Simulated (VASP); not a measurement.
# Rb7Hg4F16 (a cell with a defect) in VASP: single point with PBEsol

Aim: the single point of Rb7Hg4F16 (a cell with a defect) with PBEsol.

Program: VASP 6.6.1. These are calculated values, not measurements. Logs are shortened: lines on timing, memory, paths and dates and some standing lists are left out, and cuts for length are marked.

**1. The cell of the first run**

The cell holds a defect, 27 atoms: a = 9.202 Å, b = 9.202 Å, c = 7.531 Å, α = 107.79°, β = 107.79°, γ = 90.00°.

**2. Single point, PBEsol**

The input, INCAR:

```
SYSTEM = Rb7Hg4F16
ALGO = Normal
EDIFF = 1E-6
ENCUT = 520
GGA = PS
ISIF = 2
ISMEAR = 0
LASPH = .TRUE.
LCHARG = .FALSE.
LREAL = Auto
LWAVE = .FALSE.
NBANDS = 130
NELECT = 224.0
NELM = 60
PREC = Accurate
SIGMA = 0.01
```

The input, KPOINTS:

```
Automatic mesh
0
Gamma
  1 1 1
  0.25 0.25 0.25
```

The input, POSCAR:

```
Rb7Hg4F16
1.0
    0.0000000000     -9.2019661200      0.0000000000
    9.2019661200      0.0000000000      0.0000000000
   -2.3004915300      2.3004915300      6.7915622300
Rb Hg F
7 4 16
Direct
    0.1739925661      0.1794557069      0.7161423082
    0.2881454058      0.3196087282      0.2835109614
    0.1530725679      0.6849123916      0.7176533343
    0.3522576797      0.8150721182      0.2902221934
    0.6577837496      0.1724182761      0.7161392377
    0.8292054430      0.3257315212      0.2813561241
    0.8129619718      0.8192213064      0.2682292663
   -0.0062875553     -0.0045692026     -0.0083108214
   -0.0023571065      0.5016734404     -0.0069867411
    0.4963616911     -0.0011907556     -0.0016985365
    0.4980477699      0.4976401487     -0.0135456095
    0.0555857398      0.1134141681      0.3176087492
    0.4080265606      0.3626396614      0.6767995380
   -0.0153234085      0.2415165665     -0.0326347569
    0.2569050408      0.0126809010      0.0405770861
    0.0704606636      0.5516894364      0.3231847293
    0.4001101661      0.9749384624      0.6777393302
    0.0316265236      0.7640248207      0.0511972406
    0.2566809027      0.4998232632      0.0317816520
    0.5977183577      0.0312120762      0.3247546593
    0.9689424905      0.4253450116      0.6739583078
    0.5076421950      0.2634502767      0.0664420201
    0.7459041257      0.0155525424     -0.0044945714
    0.5966542758      0.6253733336      0.2955666990
    0.9652916802      0.9176505410      0.6715222943
    0.4540113191      0.7411060978     -0.0518083784
    0.7511125346      0.4755638843     -0.0129410350
```

Potentials or basis: VASP PAW PBE potentials, release 64 (Rb_sv, Hg, F).

On the command line:

```console
cat potpaw_PBE.64/Rb_sv/POTCAR potpaw_PBE.64/Hg/POTCAR potpaw_PBE.64/F/POTCAR > POTCAR
mpirun -np 1 vasp_std > vasp.out
```

OUTCAR:

```text
SYSTEM = Rb7Hg4F16
   EDIFF = 1E-6
   ENCUT = 520
   GGA = PS
   ISIF = 2
   ISMEAR = 0
   LASPH = .TRUE.
   LREAL = Auto
   NELECT = 224.0
   NELM = 60
   PREC = Accurate

 ion  position               nearest neighbor table
   1  0.174  0.179  0.716-  12 2.73  17 2.83  13 2.87  14 2.88  25 2.95  21 2.98  19 3.09  15 3.17
                            22 3.28   9 3.75   8 3.77  11 3.78  10 3.79   2 3.86   2 4.25   6 4.35
   2  0.288  0.320  0.284-  13 2.73  15 2.82  19 2.83  22 2.92  16 2.94  14 2.98  12 2.98   9 3.66
                             8 3.66   1 3.86  10 3.95  11 4.04   6 4.22   1 4.25   3 4.39   5 4.47
   3  0.153  0.685  0.718-  16 2.70  26 2.73  25 2.79  21 2.80  18 2.95  15 3.17  19 3.24   8 3.58
                             9 3.62  17 3.65  13 3.78  10 3.87  11 3.92   4 3.92   6 4.24   7 4.34
   4  0.352  0.815  0.290-  17 2.73  24 2.85  26 2.89  18 2.90  20 2.91  19 2.91  15 2.95  11 3.65
                            16 3.66  10 3.67   3 3.92   9 3.95   8 4.05   5 4.13   7 4.29   1 4.57
   5  0.658  0.172  0.716-  20 2.71  23 2.82  27 2.85  17 2.88  13 2.89  14 2.97  22 3.23  10 3.64
                            11 3.66  25 3.70   8 3.83  21 3.84   6 3.85   9 3.93   4 4.13   1 4.45
   6  0.829  0.326  0.281-  21 2.69  12 2.87  22 2.87  27 2.87  16 2.92  23 2.93  14 3.03  24 3.49
                            20 3.60   9 3.73   8 3.78  11 3.84   5 3.85  10 3.88   2 4.22   3 4.24
   7  0.813  0.819  0.268-  24 2.77  25 2.78  20 2.81  18 2.91  23 3.06  27 3.16  26 3.36  12 3.37
                            16 3.45  10 3.71   8 3.73  11 3.75   9 3.76   4 4.29   3 4.34   1 4.44
   8  0.994  0.995  0.992-  25 2.23  12 2.25  23 2.30  18 2.31  14 2.33  15 2.33   3 3.58   2 3.66
                             7 3.73   1 3.77   6 3.78   5 3.83   4 4.05
   9  0.998  0.502  0.993-  21 2.22  16 2.26  27 2.27  19 2.31  18 2.32  14 2.34   3 3.62   2 3.66
                             6 3.73   1 3.75   7 3.76   5 3.93   4 3.95   6 4.83
  10  0.496  0.999  0.998-  17 2.24  20 2.27  26 2.30  23 2.31  15 2.32  22 2.33   5 3.64   4 3.67
                             7 3.71   1 3.79   3 3.87   6 3.88   2 3.95   4 4.82
  11  0.498  0.498  0.986-  24 2.16  13 2.17  27 2.34  19 2.35  26 2.36  22 2.40   4 3.65   5 3.66
                             7 3.75   1 3.78   6 3.84   3 3.92   2 4.04   2 4.78
  12  0.056  0.113  0.318-   8 2.25   1 2.73   6 2.87   2 2.98   7 3.37
  13  0.408  0.363  0.677-  11 2.17   2 2.73   1 2.87   5 2.89   3 3.78
  14  0.985  0.242  0.967-   8 2.33   9 2.34   1 2.88   5 2.97   2 2.98   6 3.03
  15  0.257  0.013  0.041-  10 2.32   8 2.33   2 2.82   4 2.95   3 3.17   1 3.17
  16  0.070  0.552  0.323-   9 2.26   3 2.70   6 2.92   2 2.94   7 3.45   4 3.66
  17  0.400  0.975  0.678-  10 2.24   4 2.73   1 2.83   5 2.88   3 3.65
  18  0.032  0.764  0.051-   8 2.31   9 2.32   4 2.90   7 2.91   3 2.95
  19  0.257  0.500  0.032-   9 2.31  11 2.35   2 2.83   4 2.91   1 3.09   3 3.24
  20  0.598  0.031  0.325-  10 2.27   5 2.71   7 2.81   4 2.91   6 3.60
  21  0.969  0.425  0.674-   9 2.22   6 2.69   3 2.80   1 2.98   5 3.84
  22  0.508  0.263  0.066-  10 2.33  11 2.40   6 2.87   2 2.92   5 3.23   1 3.28
  23  0.746  0.016  0.996-   8 2.30  10 2.31   5 2.82   6 2.93   7 3.06
  24  0.597  0.625  0.296-  11 2.16   7 2.77   4 2.85   6 3.49
  25  0.965  0.918  0.672-   8 2.23   7 2.78   3 2.79   1 2.95   5 3.70
  26  0.454  0.741  0.948-  10 2.30  11 2.36   3 2.73   4 2.89   7 3.36
  27  0.751  0.476  0.987-   9 2.27  11 2.34   5 2.85   6 2.87   7 3.16

  LATTYP: Found a base centered monoclinic cell.
 ALAT       =    13.0135452874
 B/A-ratio  =     1.0000000000
 C/A-ratio  =     0.5786734853
 COS(beta)  =    -0.4320225591

  Lattice vectors:

 A1 = (   0.0000000000,  -9.2019661200,   0.0000000000)
 A2 = (   9.2019661200,   0.0000000000,   0.0000000000)
 A3 = (  -2.3004915300,   2.3004915300,   6.7915622300)

Analysis of symmetry for initial positions (statically):
=====================================================================
 Subroutine PRICEL returns:
 Original cell was already a primitive cell.

 Routine SETGRP: Setting up the symmetry group for a
 base centered monoclinic supercell.

 Subroutine GETGRP returns: Found  1 space group operations
 (whereof  1 operations were pure point group operations)
 out of a pool of  4 trial point group operations.

The static configuration has the point symmetry C_1 .

Analysis of symmetry for dynamics (positions and initial velocities):
=====================================================================
 Subroutine PRICEL returns:
 Original cell was already a primitive cell.

 Routine SETGRP: Setting up the symmetry group for a
 base centered monoclinic supercell.

 Subroutine GETGRP returns: Found  1 space group operations
 (whereof  1 operations were pure point group operations)
 out of a pool of  4 trial point group operations.

The dynamic configuration has the point symmetry C_1 .

 Subroutine INISYM returns: Found  1 space group operations
 (whereof  1 operations are pure point group operations),
 and found     1 'primitive' translations

----------------------------------------------------------------------------------------

                                     Primitive cell

  volume of cell :     575.0835

  direct lattice vectors                    reciprocal lattice vectors
     0.000000000 -9.201966120  0.000000000     0.000000000 -0.108672428  0.036810382
     9.201966120  0.000000000  0.000000000     0.108672428  0.000000000  0.036810382
    -2.300491530  2.300491530  6.791562230     0.000000000  0.000000000  0.147241528

  length of vectors
     9.201966120  9.201966120  7.530593608     0.114737530  0.114737530  0.147241528

  position of ions in fractional coordinates (direct lattice)
     0.173992566  0.179455707  0.716142308
     0.288145406  0.319608728  0.283510961
     0.153072568  0.684912392  0.717653334
     0.352257680  0.815072118  0.290222193
     0.657783750  0.172418276  0.716139238
     0.829205443  0.325731521  0.281356124
[... 19 lines left out ...]
     0.454011319  0.741106098  0.948191622
     0.751112535  0.475563884  0.987058965

  ion indices of the primitive-cell ions
   primitive index   ion index
                 1           1
                 2           2
                 3           3
                 4           4
                 5           5
                 6           6
[... 19 lines left out ...]
                26          26
                27          27

----------------------------------------------------------------------------------------

 KPOINTS: Automatic mesh

Automatic generation of k-mesh.
 Grid dimensions read from file:
 generate k-points for:    1    1    1

 Generating k-lattice:

  Cartesian coordinates                     Fractional coordinates (reciprocal lattice)
     0.000000000 -0.108672428  0.036810382     1.000000000  0.000000000  0.000000000
     0.108672428  0.000000000  0.036810382     0.000000000  1.000000000  0.000000000
     0.000000000  0.000000000  0.147241528     0.000000000  0.000000000  1.000000000

  Length of vectors
     0.114737530  0.114737530  0.147241528

  Shift w.r.t. Gamma in fractional coordinates (k-lattice)
     0.250000000  0.250000000  0.250000000

 Subroutine IBZKPT returns following result:
 ===========================================

 Found      1 irreducible k-points:

 Following reciprocal coordinates:
            Coordinates               Weight
  0.250000  0.250000  0.250000      2.000000
   k-points           NKPTS =      1   k-points in BZ     NKDIM =      1   number of bands    NBANDS=    130
   number of dos      NEDOS =    301   number of ions     NIONS =     27
   total plane-waves  NPLWV = 274400
   dimension x,y,z NGX =    70 NGY =   70 NGZ =   56
   dimension x,y,z NGXF=   140 NGYF=  140 NGZF=  112
   ions per type =               7   4  16
   NGX,Y,Z   is equivalent  to a cutoff of  12.65, 12.65, 12.36 a.u.
   NGXF,Y,Z  is equivalent  to a cutoff of  25.29, 25.29, 24.73 a.u.
 SYSTEM =  Rb7Hg4F16
   PREC   = accura    normal or accurate (medium, high low for compatibility)
   ISTART =      0    job   : 0-new  1-cont  2-samecut
   ICHARG =      2    charge: 1-file 2-atom 10-const
   ISPIN  =      1    spin polarized calculation?
   LNONCOLLINEAR =      F non collinear calculations
   LSORBIT =      F    spin-orbit coupling
   LASPH  =      T    aspherical Exc in radial PAW
   ENCUT  =  520.0 eV  38.22 Ry    6.18 a.u.  17.11 17.11 14.00*2*pi/ulx,y,z
   NELM   =     60;   NELMIN=  2; NELMDL= -5     # of ELM steps
   EDIFF  = 0.1E-05   stopping-criterion for ELM
   LREAL  =      T    real-space projection
   EDIFFG = 0.1E-04   stopping-criterion for IOM
   NSW    =      0    number of steps for IOM
   IBRION =     -1    ionic relax: 0-MD 1-quasi-New 2-CG
   NFREE  =      0    steps in history (QN), initial steepest desc. (CG)
   ISIF   =      2    stress and relaxation
   ISYM   =      2    0-nonsym 1-usesym 2-fastsym
   POTIM  = 0.5000    time-step for ionic-motion
   TEBEG  =    0.0;   TEEND  =   0.0 temperature during run
   PSTRESS=    0.0 pullay stress
   NELECT =     224.0000    total number of electrons
   NUPDOWN=      -1.0000    fix difference up-down
   EMIN   =  10.00;   EMAX   =-10.00  energy-range for DOS
   EFERMI =   0.00;   METHOD = LEGACY
   ISMEAR =     0;   SIGMA  =   0.01  broadening in eV -4-tet -1-fermi 0-gaus
   EFERMI_NEDOS =   21; number of points for ismear=-14 and -15
   IALGO  =     38    algorithm
   IMIX   =      4    mixing-type and parameters
     AMIX     =   0.40;   BMIX     =  1.00
     AMIX_MAG =   1.60;   BMIX_MAG =  1.00
  volume/ion in A,a.u.               =      21.30       143.74
  Fermi-wavevector in a.u.,A,eV,Ry     =   1.195585  2.259328 19.448493  1.429424
  Thomas-Fermi vector in A             =   2.331547
   LORBIT       =      0    0 simple, 1 ext, 2 COOP (PROOUT), +10 PAW based schemes
   GGA     = PS    functional components
   LHFCALC =     F    Hartree Fock is set to
   AEXX    =    0.0000 exact exchange contribution
   IVDW    =     0    specifies the selected vdW correction
   LEPSILON=     F    determine dielectric tensor
   LRPA    =     F    only Hartree local field effects (RPA)
 non-spin polarized calculation
 Gauss-broadening in eV      SIGMA  =   0.01
  energy-cutoff  :      520.00
  volume of cell :      575.08
 maximum number of plane-waves:     15462
 NGX is ok and might be reduce to    70
   NGX = 35   NGY = 35   NGZ = 27

 number of electron     224.0000033 magnetization

 Free energy of the ion-electron system (eV)
  ---------------------------------------------------
  ext. energy  EPLUGINS =         0.00000000
  ---------------------------------------------------
  free energy    TOTEN  =       -98.79755443 eV

  energy without entropy =      -98.79755443  energy(sigma->0) =      -98.79755443

 E-fermi :  -1.7919     XC(G=0):  -8.3040

 val. band max:       -1.8694729855   @ k =   0.2500   0.2500   0.2500
 cond. band min:       0.9450847355   @ k =   0.2500   0.2500   0.2500
 fundamental gap:      2.8145577211
 Fermi energy:        -1.7918717083

 k-point     1 :       0.2500    0.2500    0.2500
  band No.  band energies     occupation
      1     -26.0911      2.00000
      2     -26.0591      2.00000
      3     -26.0229      2.00000
      4     -26.0142      2.00000
      5     -25.9264      2.00000
      6     -25.8702      2.00000
[... 116 lines left out ...]
    123       5.7875      0.00000
    124       5.9003      0.00000
 [bands above 124 left out]

------------------------ aborting loop because EDIFF is reached ----------------------------------------

  FORCE on cell =-STRESS in cart. coord.  units (eV):
  Direction    XX          YY          ZZ          XY          YZ          ZX
  --------------------------------------------------------------------------------------
  -------------------------------------------------------------------------------------
  Total        4.4302871      5.4991537      3.6935144      0.1689454      0.2430998     -0.0987654
  in kB       12.3427379     15.3205902     10.2900961      0.4706802      0.6772736     -0.2751595
  external PRESSURE =      12.6511414 kB  Pullay stress =       0.0000000 kB

 VOLUME and BASIS-vectors are now :
 -----------------------------------------------------------------------------
  energy-cutoff  :      520.00
  volume of cell :      575.08
      direct lattice vectors                 reciprocal lattice vectors
     0.000000000 -9.201966120  0.000000000     0.000000000 -0.108672428  0.036810382
     9.201966120  0.000000000  0.000000000     0.108672428  0.000000000  0.036810382
    -2.300491530  2.300491530  6.791562230     0.000000000  0.000000000  0.147241528

 POSITION                                       TOTAL-FORCE (eV/Angst)
 -----------------------------------------------------------------------------------
      0.00387      0.04641      4.86373         0.001317      0.004882     -0.001371
      2.28881     -1.99929      1.92548         0.001155     -0.003681      0.007961
      4.65159      0.24239      4.87399        -0.003928     -0.002497     -0.006808
      6.83261     -2.57381      1.97106        -0.002550      0.002828      0.005572
     -0.06089     -4.40543      4.86370         0.000868     -0.008733      0.000893
      2.35011     -6.98306      1.91085         0.004200      0.005406      0.000170
[... 19 lines left out ...]
      4.63833     -1.99649      6.43970        -0.016575      0.007104     -0.017074
      2.10540     -4.64099      6.70367        -0.004270      0.020572     -0.005669
 -----------------------------------------------------------------------------------
    total drift:                                0.002147     -0.000188     -0.000059

  FREE ENERGIE OF THE ION-ELECTRON SYSTEM (eV)
  ---------------------------------------------------
  free  energy   TOTEN  =       -98.7975544252 eV

  energy  without entropy=      -98.7975544252  energy(sigma->0) =      -98.79755443
```

Run time: 2 min. Hardware: 1 thread of Intel Xeon 6975P-C (Granite Rapids), shared host; peak memory 0.58 GiB.

Results:

* Free energy: -98.7976 eV
* Largest force: 0.145 eV/Å

Forces on the atoms (eV/Å):
```
Rb   0.001  0.005 -0.001
Rb   0.001 -0.004  0.008
Rb  -0.004 -0.002 -0.007
Rb  -0.003  0.003  0.006
Rb   0.001 -0.009  0.001
Rb   0.004  0.005  0.000
Rb  -0.006 -0.003  0.002
Hg  -0.015  0.015 -0.013
Hg   0.012  0.016  0.004
Hg  -0.006 -0.012  0.002
Hg  -0.001 -0.005 -0.017
F    0.006  0.005  0.086
F   -0.026  0.009 -0.117
F    0.007  0.001 -0.007
F    0.000  0.001  0.010
F   -0.006  0.000  0.074
F    0.016  0.008 -0.079
F    0.004 -0.009  0.014
F   -0.001 -0.018  0.005
F   -0.008 -0.006  0.071
F   -0.003 -0.017 -0.092
F    0.014  0.008  0.016
F    0.000  0.010  0.000
F    0.029 -0.010  0.141
F    0.002 -0.020 -0.085
F   -0.017  0.007 -0.017
F   -0.004  0.021 -0.006
```

Levels at points of the mesh, in eV from the Fermi level:
```tsv
k point	band 110	band 111	band 112	band 113	band 114	band 115
(0.25, 0.25, 0.25)	-0.24	-0.21	-0.08	2.74	3.54	3.59
```

Caveat: the k points lie up to 0.93 Å⁻¹ apart, too coarse for converged energies, forces and pressures; the cell carries a net charge on a neutralising background, which shifts energy and pressure; the cell is charged against a uniform background, so pressure and absolute levels hang on convention; the PAW data sets were made with another functional, which shifts forces and pressure a little; spin-orbit coupling is left out, which moves the levels of the heavy elements.
